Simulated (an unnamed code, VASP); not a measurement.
## C (Diamond) in two plane-wave programs

Wanted: the spread between two codes on one cell, functional and k mesh. The cell is taken from a series of runs on this material, whose earlier steps may have relaxed, scaled, displaced or heated it; both programs get it as it stands.

Calculated with the unnamed code; plane waves, with VASP 6.6.1 beside it; PBE.

## Step 1: Set-up

It takes space group Fd-3m (No. 227, cubic). Conventional cell: a = 3.549 Å, b = 3.549 Å, c = 3.549 Å, α = 90.00°, β = 90.00°, γ = 90.00°. Nearest to C lie 4 C at 1.54 Å.

## Step 2: unnamed code: zone-centre phonons, PBE, pair 1

The unnamed code runs on its default PAW (the set named soft_2) files.

Second derivatives magnify differences that forces hide, and they need a tight electronic threshold.

The input, input.yaml:

```yaml
crystal:
  lattice:
    - [0.0, 1.7744081905, 1.7744081905]
    - [1.7744081905, 0.0, 1.7744081905]
    - [1.7744081905, 1.7744081905, 0.0]
  atoms:
    - { symbol: C, position: [0.5, 0.5, 0.5] }
    - { symbol: C, position: [0.75, 0.75, 0.75] }
kpoints:
  mp_grid: { grid: [12, 12, 12] }
hamiltonian:
  xc: pbe
scf:
  occupations: { method: fixed }
output:
  eigenvalues: true
phonons:
  method: dfpt
  qmesh: [3, 3, 3]
  temperatures: { t_max: 1000, t_step: 50 }
  qpath:
    path:
      - [[0.0, 0.0, 0.0], [0.5, 0.0, 0.5], [0.625, 0.25, 0.625]]
      - [[0.375, 0.375, 0.75], [0.0, 0.0, 0.0], [0.5, 0.5, 0.5], [0.5, 0.25, 0.75], [0.5, 0.0, 0.5]]
    npoints: 10
```

The run is started by

```
> dft run input.yaml --threads 8 --pin off --max-ram 16384MiB --backend cpu --events-out ev --progress --plain --runs-dir out
```

Numbers of over 12 decimals in the logs are rounded to 6 here.

The program printed:

```text
Engine: dft, aarch64-unknown-linux-gnu
Pseudopotentials: kind: paw
Pseudopotential: C, paw, valence charge 4, recommended cutoff 420 eV (normal), C.paw
Functional definition: PBE
  parameter kappa = 0.804
  parameter beta = 0.066725
  exchange = pbe_x(kappa = kappa, mu = beta*pi^2/3)
  correlation = pbe_c(beta = beta)
Crystal: 2 atoms, lattice volume = 11.174 Å³
Basis set: ecut = 420 eV, 229 PW (Γ), exchange–correlation on 40×40×40 points (8 copies of the dense FFT grid, shifted against one another)
Bands: 8, of which v1, the nominal top of the filled ones, is band 4 counted from 1 (3 counted from 0)
Symmetry: 48 space group operations
k-points: 72 of 1728
Non-local potential: C, projectors of the file, l = 0: 2, l = 1: 2, l = 2: 1
PAW form: soft (Blöchl's): semilocal exchange-correlation on the pseudo side does not see the compensation charge
PAW one-centre angular grid: C, 110 points (default); XC on 64 Gauss nodes
Initial density: superposition of atomic densities (neutral atoms: chi_scale 0, normalization atom), corrected by the library's trained network
Initial wavefunctions: pseudopotential atomic-orbital guess
Functional: x = pbe(κ = 0.804, μ = 0.219515), c = pbe(β = 0.066725)
SCF iter   1: F=—  HF=-501.609879 eV  |F-HF|=—  |Δ(HF+E_count)|=         —  Δρ=1.73e-3  dr2=5.59e-5  ethr=1.77e-3  ⟨swp⟩=3.9  Hψ=3411  notcnv=0  defer=115
preconditioner: auto → none  [insulator: Δε(μ)=4.201 eV  Ē_g=19.855 eV  n_scr=0 (ndim 8)  ℏωp=31.4 eV  f_vac=0.000  ε∞_Penn≈3.5]
SCF iter   2: F=—  HF=-501.609985 eV  |F-HF|=—  |Δ(HF+E_count)|=   1.06e-4  Δρ=8.81e-4  dr2=1.47e-5  ethr=6.99e-7  ⟨swp⟩=2.0  Hψ=1494  notcnv=0  defer=127
SCF iter   3: F=—  HF=-501.610049 eV  |F-HF|=—  |Δ(HF+E_count)|=   6.40e-5  Δρ=9.22e-5  dr2=7.24e-7  ethr=1.83e-7  ⟨swp⟩=2.2  Hψ=928  notcnv=0  defer=99
SCF iter   4: F=—  HF=-501.610050 eV  |F-HF|=—  |Δ(HF+E_count)|=   4.86e-7  Δρ=4.84e-5  dr2=1.87e-7  ethr=9.06e-9  ⟨swp⟩=1.0  Hψ=576  notcnv=0
SCF iter   5: F=—  HF=-501.610050 eV  |F-HF|=—  |Δ(HF+E_count)|=   2.19e-8  Δρ=7.82e-6  dr2=4.09e-9  ethr=2.34e-9  ⟨swp⟩=2.1  Hψ=855  notcnv=0
SCF iter   6: F=—  HF=-501.610050 eV  |F-HF|=—  |Δ(HF+E_count)|=   1.08e-9  Δρ=1.37e-6  dr2=1.24e-10  ethr=5.11e-11  ⟨swp⟩=2.0  Hψ=861  notcnv=0
SCF iter   7: F=-501.610050 eV  HF=-501.610050 eV  |F-HF|=2.56e-12  |Δ(HF+E_count)|=  3.36e-11  Δρ=2.84e-7  dr2=6.16e-12  ethr=1.00e-12  ⟨swp⟩=6.2  Hψ=2880  notcnv=0
SCF 1 converged in 7 iterations: F = -501.610050 eV  dr2 = 6.16e-12
  greatest PAW one-centre occupation: 0.646 electrons in one spin orbital (limit 2), on the C atom at site 1 (counted from 0), in its partial waves of l = 0
NSCF: frozen V_eff on 72 k-points
NSCF: frozen V_eff on 163 k-points
DFPT response loops at q = (0, 0, 0) (fractional): preconditioner auto → none (the input reference at scf.mixing.eps_inf says where Resta's filter doesn't serve); β = 0.50; Broyden in place of MSR1
NSCF: frozen V_eff on 1872 k-points
DFPT response loops at q = (0, 0, 0.333333) (fractional): mixed as the last ones told, above
NSCF: frozen V_eff on 1020 k-points
DFPT response loops at q = (0, 0.333333, 0.333333) (fractional): mixed as the last ones told, above
NSCF: frozen V_eff on 1872 k-points
DFPT response loops at q = (0, 0.333333, -0.333333) (fractional): mixed as the last ones told, above
SCF converged after 7 iterations
Free energy (F): -501.610050 eV
Harris-Foulkes:  -501.610050 eV  (|F-HF|=2.56e-12)
Internal energy: -501.610050 eV  (E = F + TS)
E sigma→0 (E₀):  -501.610050 eV
Fermi energy:    13.590139 eV
--- Per-component energies (eV) ---
  E_band       = 36.152516
  E_kinetic    = 185.584471
  E_local      = -121.298406  (includes V_loc(G=0)·N_el)
  E_nonlocal   = 53.503586
  E_hartree    = 26.558078
  E_xc         = -97.703213
  E_vxc        = -121.314183  (∫ρ·V_xc dr)
  E_paw        = -198.535807  (= ΣΔE_a)
  E_vpaw       = -13.439103  (= ΣTr[D̂ρ^β])
  E_aug_tail   = 0.000016  (compensation charges beyond the density's cutoff)
  E_ewald      = -349.718774
  E_smearing   = -0.000000  (= −TS)
  E_closure    = 0.000000  (closes the sum)
  Σ components = -501.610050   (vs F -501.610050, Δ=0.00e0)
--- Band table (eV; the first three rows and the last of 72) ---
  k-point 0: bands = ["-8.0925", "13.5901", "13.5901", "13.5901", "19.2263", "19.2263", "19.2263", "27.2148"]
  k-point 1: bands = ["-7.8983", "12.3481", "13.2620", "13.2620", "19.6575", "19.6575", "19.9587", "27.3703"]
  k-point 2: bands = ["-7.3179", "9.7900", "12.5495", "12.5495", "20.5890", "20.5890", "21.0810", "27.8160"]
  k-point 71: bands = ["1.5311", "1.5311", "5.1326", "5.1326", "24.2837", "24.2837", "26.0913", "26.0913"]
--- Phonons (Γ-DFPT): 1 representative perturbation + reference (Σ response iterations 3) ---
  ASR residual: 5.245e-5 → 0.000e0 eV/Å²; symmetrization residual: 5.684e-14 eV/Å²
  ASR residual per site (eV/Å²): 5.25e-5 5.25e-5
  Γ frequencies (cm⁻¹): 0.00 0.00 0.00 1314.89 1314.89 1314.89
--- Phonons (arbitrary-q DFPT): 4 irreducible q on the 3×3×3 mesh ---
  q = [0.0000, 0.0000, 0.0000] (star 1, of the zone-centre solve; hermiticity 7.44e-16, symmetrization 9.30e-16): 0.00 0.00 0.00 1314.89 1314.89 1314.89
  q = [0.0000, 0.0000, 0.3333] (star 8, 1 solved perturbation on 936 of 1728 k-point pairs; hermiticity 1.42e-8, symmetrization 1.28e-15): 488.25 488.25 880.48 1239.35 1239.35 1309.78
  q = [0.0000, 0.3333, 0.3333] (star 6, 2 solved perturbations in 804 linear systems a pass and spin channel, the states on 510 of 1728 k-point pairs; hermiticity 1.05e-8, symmetrization 1.41e-12): 660.12 660.12 951.70 1160.77 1160.77 1322.05
  q = [0.0000, 0.3333, -0.3333] (star 12, 2 solved perturbations in 1446 linear systems a pass and spin channel, the states on 936 of 1728 k-point pairs; hermiticity 5.63e-9, symmetrization 1.86e-15): 719.07 980.04 980.36 1074.75 1123.86 1253.80
  sum rule: each row above includes the acoustic sum rule's correction from the zone centre's row sums; it moved no ω² by more than (1.09 cm⁻¹)²
  mesh force constants: q→R imaginary residual 0.00e0; ASR residual 5.245e-5 → 0.000e0 eV/Å²; symmetrization residual 5.684e-14 eV/Å²
  interpolated dispersion: 62 rows × 6 modes
  density of states and harmonic sums: on the 30×30×30 q-mesh, interpolated from the force constants of a 3×3×3 supercell (no non-analytic term)
  largest difference from the sums on the solved wave vectors: F 9.08e-3 eV, S 1.86e-5 and C_V 9.56e-6 eV/K
  zero-point energy: 0.364836 eV/cell   skipped modes (ω ≤ 0): 3   left out of the sums: 1.85e-5 of the cell's modes: C_V's classical limit lies that fraction below 3 k_B per atom; for a crystal, a wire or a layer, F and S can be off by more, and a phonons.interpolated_qmesh denser along its periods is the remedy for the sampling
```

It took 3.6 s on 8 threads of Arm Neoverse V2, shared host; peak memory 0.5 GiB.

The column dr2 measures how far the density is from self-consistency, as an energy; F and HF (Harris–Foulkes) agree once it is small.

## Step 3: VASP: zone-centre phonons, PBE, pair 1

The same cell, functional and mesh now go to VASP, with its own data sets.

Lines of VASP's logs that name or quote its potential files are left out.

The input, INCAR:

```
SYSTEM = C
PREC = Accurate
ENCUT = 600
EDIFF = 1E-08
NELM = 120
ISMEAR = 0
SIGMA = 0.01
LREAL = .FALSE.
ALGO = Normal
GGA = PE
NBANDS = 10
LORBIT = 11
LWAVE = .FALSE.
LCHARG = .FALSE.
ISIF = 2
IBRION = 8
LASPH = .TRUE.
GGA_COMPAT = .FALSE.
EFERMI = MIDGAP
KPAR = 2
```

The input, POSCAR:

```
C
1.0
    0.0000000000      1.7744081905      1.7744081905
    1.7744081905      0.0000000000      1.7744081905
    1.7744081905      1.7744081905      0.0000000000
C
2
Direct
    0.5000000000      0.5000000000      0.5000000000
    0.7500000000      0.7500000000      0.7500000000
```

The input, KPOINTS:

```
Automatic mesh
0
Gamma
12 12 12
0 0 0
```

Potentials, in the order of the species: C (PBE family, release 64).

The run is started by

```
> mpirun -np 2 vasp_std
```

The program printed:

```text
[banner, memory and clock lines left out]
running    2 mpi-ranks, on    1 nodes
 distrk:  each k-point on    1 cores,    2 groups
 distr:  one band on    1 cores,    1 groups

 POSCAR found type information on POSCAR C
 POSCAR found :  1 types and       2 ions
 LDA part: xc-table for (Slater+PW92), standard interpolation
 POSCAR, INCAR and KPOINTS ok, starting setup
 FFT: planning ... GRIDC
 FFT: planning ... GRID_SOFT
 FFT: planning ... GRID
 WAVECAR not read
 entering main loop
       N       E                     dE             d eps       ncg     rms          rms(c)
DAV:   1     0.578163941458E+01    0.57816E+01   -0.51200E+03  1474   0.860E+02
DAV:   2    -0.183724072982E+02   -0.24154E+02   -0.23131E+02  2004   0.145E+02
DAV:   3    -0.188500725328E+02   -0.47767E+00   -0.47651E+00  1652   0.165E+01
DAV:   4    -0.188510156710E+02   -0.94314E-03   -0.94311E-03  1588   0.901E-01
DAV:   5    -0.188510168779E+02   -0.12069E-05   -0.12069E-05  1622   0.311E-02    0.564E+00
DAV:   6    -0.183503579270E+02    0.50066E+00   -0.27887E-01  1496   0.398E+00    0.336E+00
DAV:   7    -0.181819219632E+02    0.16844E+00   -0.33553E-01  1580   0.442E+00    0.776E-01
DAV:   8    -0.181836986013E+02   -0.17766E-02   -0.80700E-03  1508   0.731E-01    0.437E-02
DAV:   9    -0.181837307565E+02   -0.32155E-04   -0.64730E-05  1762   0.690E-02    0.237E-02
DAV:  10    -0.181837506221E+02   -0.19866E-04   -0.15509E-05  1500   0.382E-02    0.499E-03
DAV:  11    -0.181837506645E+02   -0.42442E-07   -0.20259E-07  1854   0.445E-03    0.628E-04
DAV:  12    -0.181837506240E+02    0.40472E-07   -0.18214E-08  1556   0.147E-03    0.192E-04
DAV:  13    -0.181837506187E+02    0.53646E-08   -0.46609E-10   808   0.199E-04
   1 F= -.18183751E+02 E0= -.18183751E+02  d E =0.000000E+00
 Linear response reoptimize wavefunctions to high precision
DAV:   1    -0.181837506209E+02   -0.22242E-08   -0.28357E-11   966   0.582E-05
DAV:   2    -0.181837506209E+02    0.16882E-10   -0.10132E-12   758   0.105E-05
 Linear response DOF=           1
 Linear response progress:
  Degree of freedom:   1/  1
       N       E                     dE             d eps       ncg     rms          rms(c)
RMM:   1    -0.120825485383E+00   -0.12083E+00   -0.19010E-02 13395   0.206E+00
RMM:   2    -0.111513519770E+00    0.93120E-02   -0.34990E-03  8537   0.388E-01    0.180E-01
RMM:   3    -0.111620813953E+00   -0.10729E-03   -0.33237E-04  8413   0.104E-01    0.998E-02
RMM:   4    -0.112417656211E+00   -0.79684E-03   -0.32774E-04  8313   0.110E-01    0.139E-02
RMM:   5    -0.112351814448E+00    0.65842E-04   -0.26124E-05  9117   0.156E-02    0.104E-03
RMM:   6    -0.112348163495E+00    0.36510E-05   -0.25899E-06  9143   0.102E-03    0.533E-04
RMM:   7    -0.112344285858E+00    0.38776E-05   -0.82683E-07  9280   0.574E-04    0.726E-05
RMM:   8    -0.112344239749E+00    0.46109E-07   -0.42989E-08  9449   0.113E-04    0.152E-05
RMM:   9    -0.112344040302E+00    0.19945E-06   -0.17027E-08  9669   0.556E-05    0.363E-06
RMM:  10    -0.112344049006E+00   -0.87035E-08   -0.42756E-08  8705   0.395E-05    0.241E-07
 first order change of Fermi-energy  -0.51867E+01
 force on displaced ion       1 direction 1 : -38.391  -0.000  -0.000
 Linear response finished
```

Hardware: 2 MPI ranks of Intel Xeon Platinum 8375C at 2.90GHz (Ice Lake), shared host.

OUTCAR, selected parts (step 3):

```text
ion  position               nearest neighbor table
   1  0.500  0.500  0.500-   2 1.54   2 1.54   2 1.54   2 1.54
   2  0.750  0.750  0.750-   1 1.54   1 1.54   1 1.54   1 1.54

  LATTYP: Found a face centered cubic cell.
 ALAT       =     3.5488163810

 Subroutine GETGRP returns: Found 48 space group operations
 (whereof 24 operations were pure point group operations)

The static configuration has the point symmetry T_d .
 The point group associated with its full space group is O_h .

 Found     72 irreducible k-points:

   k-points           NKPTS =     72   k-points in BZ     NKDIM =     72   number of bands    NBANDS=     10

   dimension x,y,z NGX =    20 NGY =   20 NGZ =   20
   dimension x,y,z NGXF=    40 NGYF=   40 NGZF=   40

   ENCUT  =  600.0 eV  44.10 Ry    6.64 a.u.   5.01  5.01  5.01*2*pi/ulx,y,z

   NELECT =       8.0000    total number of electrons

 k-points in reciprocal lattice and weights: Automatic mesh
   0.00000000  0.00000000  0.00000000       0.001
   0.08333333  0.00000000  0.00000000       0.005
   0.16666667  0.00000000  0.00000000       0.005
   0.25000000  0.00000000  0.00000000       0.005
   0.33333333  0.00000000  0.00000000       0.005
   0.41666667  0.00000000  0.00000000       0.005
   0.50000000  0.00000000  0.00000000       0.002
   0.08333333  0.08333333  0.00000000       0.003
   0.16666667  0.08333333  0.00000000       0.014
[...]
-0.33333333  0.50000000  0.16666667       0.007
  -0.25000000  0.50000000  0.25000000       0.003

 average (electrostatic) potential at core
       1 -45.1674       2 -45.1674

  Total        0.6033252      0.6033252      0.6033252     -0.0000000     -0.0000000     -0.0000000
  in kB       86.5110236     86.5110236     86.5110236     -0.0000000     -0.0000000     -0.0000000
  external PRESSURE =      86.5110236 kB  Pullay stress =       0.0000000 kB

  energy-cutoff  :      600.00
  volume of cell :       11.17
      direct lattice vectors                 reciprocal lattice vectors
     0.000000000  1.774408190  1.774408190    -0.281784092  0.281784092  0.281784092
     1.774408190  0.000000000  1.774408190     0.281784092 -0.281784092  0.281784092
     1.774408190  1.774408190  0.000000000     0.281784092  0.281784092 -0.281784092

 POSITION                                       TOTAL-FORCE (eV/Angst)
 -----------------------------------------------------------------------------------
      1.77441      1.77441      1.77441         0.000000      0.000000      0.000000
      2.66161      2.66161      2.66161        -0.000000     -0.000000     -0.000000
 -----------------------------------------------------------------------------------
    total drift:                                0.000000     -0.000000      0.000000

 Eigenvectors and eigenvalues of the dynamical matrix
 ----------------------------------------------------

   1 f  =   39.526884 THz   248.354737 2PiTHz 1318.474933 cm-1   163.469984 meV
             X         Y         Z           dx          dy          dz
      1.774408  1.774408  1.774408     0.000000   -0.707107    0.000000
      2.661612  2.661612  2.661612     0.000000    0.707107    0.000000

   2 f  =   39.526884 THz   248.354737 2PiTHz 1318.474933 cm-1   163.469984 meV
             X         Y         Z           dx          dy          dz
      1.774408  1.774408  1.774408    -0.707107    0.000000    0.000000
      2.661612  2.661612  2.661612     0.707107    0.000000    0.000000

   3 f  =   39.526884 THz   248.354737 2PiTHz 1318.474933 cm-1   163.469984 meV
             X         Y         Z           dx          dy          dz
      1.774408  1.774408  1.774408     0.000000    0.000000   -0.707107
      2.661612  2.661612  2.661612     0.000000    0.000000    0.707107

   4 f  =    0.000000 THz     0.000000 2PiTHz    0.000000 cm-1     0.000000 meV
             X         Y         Z           dx          dy          dz
      1.774408  1.774408  1.774408     0.707107    0.000000    0.000000
      2.661612  2.661612  2.661612     0.707107    0.000000    0.000000

   5 f  =    0.000000 THz     0.000000 2PiTHz    0.000000 cm-1     0.000000 meV
             X         Y         Z           dx          dy          dz
      1.774408  1.774408  1.774408     0.000000    0.707107    0.000000
      2.661612  2.661612  2.661612     0.000000    0.707107    0.000000

   6 f  =    0.000000 THz     0.000000 2PiTHz    0.000000 cm-1     0.000000 meV
             X         Y         Z           dx          dy          dz
      1.774408  1.774408  1.774408     0.000000    0.000000    0.707107
      2.661612  2.661612  2.661612     0.000000    0.000000    0.707107

 ELASTIC MODULI CONTR FROM IONIC RELAXATION (kBar)
 Direction    XX          YY          ZZ          XY          YZ          ZX
 --------------------------------------------------------------------------------
 XX           0.0000      0.0000      0.0000      0.0000      0.0000      0.0000
 YY           0.0000      0.0000      0.0000      0.0000      0.0000      0.0000
 ZZ           0.0000      0.0000      0.0000      0.0000      0.0000      0.0000
 XY           0.0000      0.0000      0.0000    -54.8471      0.0000      0.0000
 YZ           0.0000      0.0000      0.0000      0.0000    -54.8471      0.0000
 ZX           0.0000      0.0000      0.0000      0.0000      0.0000    -54.8471
 --------------------------------------------------------------------------------
```

The gap is read on the k-mesh alone, so it is an upper bound where the band edges lie off the mesh. Energies printed during the response cycles are not total energies of the cell.

## Step 4: Comparison

Known differences besides the potentials themselves: fixed occupations in the unnamed code, narrow Gaussian smearing in VASP; VASP's run holds the zone centre alone; the cutoff is 420 eV in the unnamed code and 600 eV in VASP. Total energies have different zeros and are not compared.

The two programs side by side:

```
                  quantity  unnamed   VASP  difference
optical mode 1 to 3 (cm⁻¹)  1314.9  1318.5     -0.27 %
```

Modes are paired by rising frequency, not by their patterns, so a pair may set unlike modes beside each other; they are those without the splitting of longitudinal modes.

[end of part 1 of 2]

[Lines on the potential files, build, host, timing and source positions are cut from VASP's logs without a mark.]

[Logs are printed without paths, hosts, clocks, repeated set-up lines and the standing remarks that a program may print on its own settings, such as how far it seeks lower states.]

[Hosts, paths, dates, database ids (printed as entryN), source tags and the programs' standing remarks are cut or masked in the printed files.]

[VASP runs that did not converge can be left out without a line of their own.]
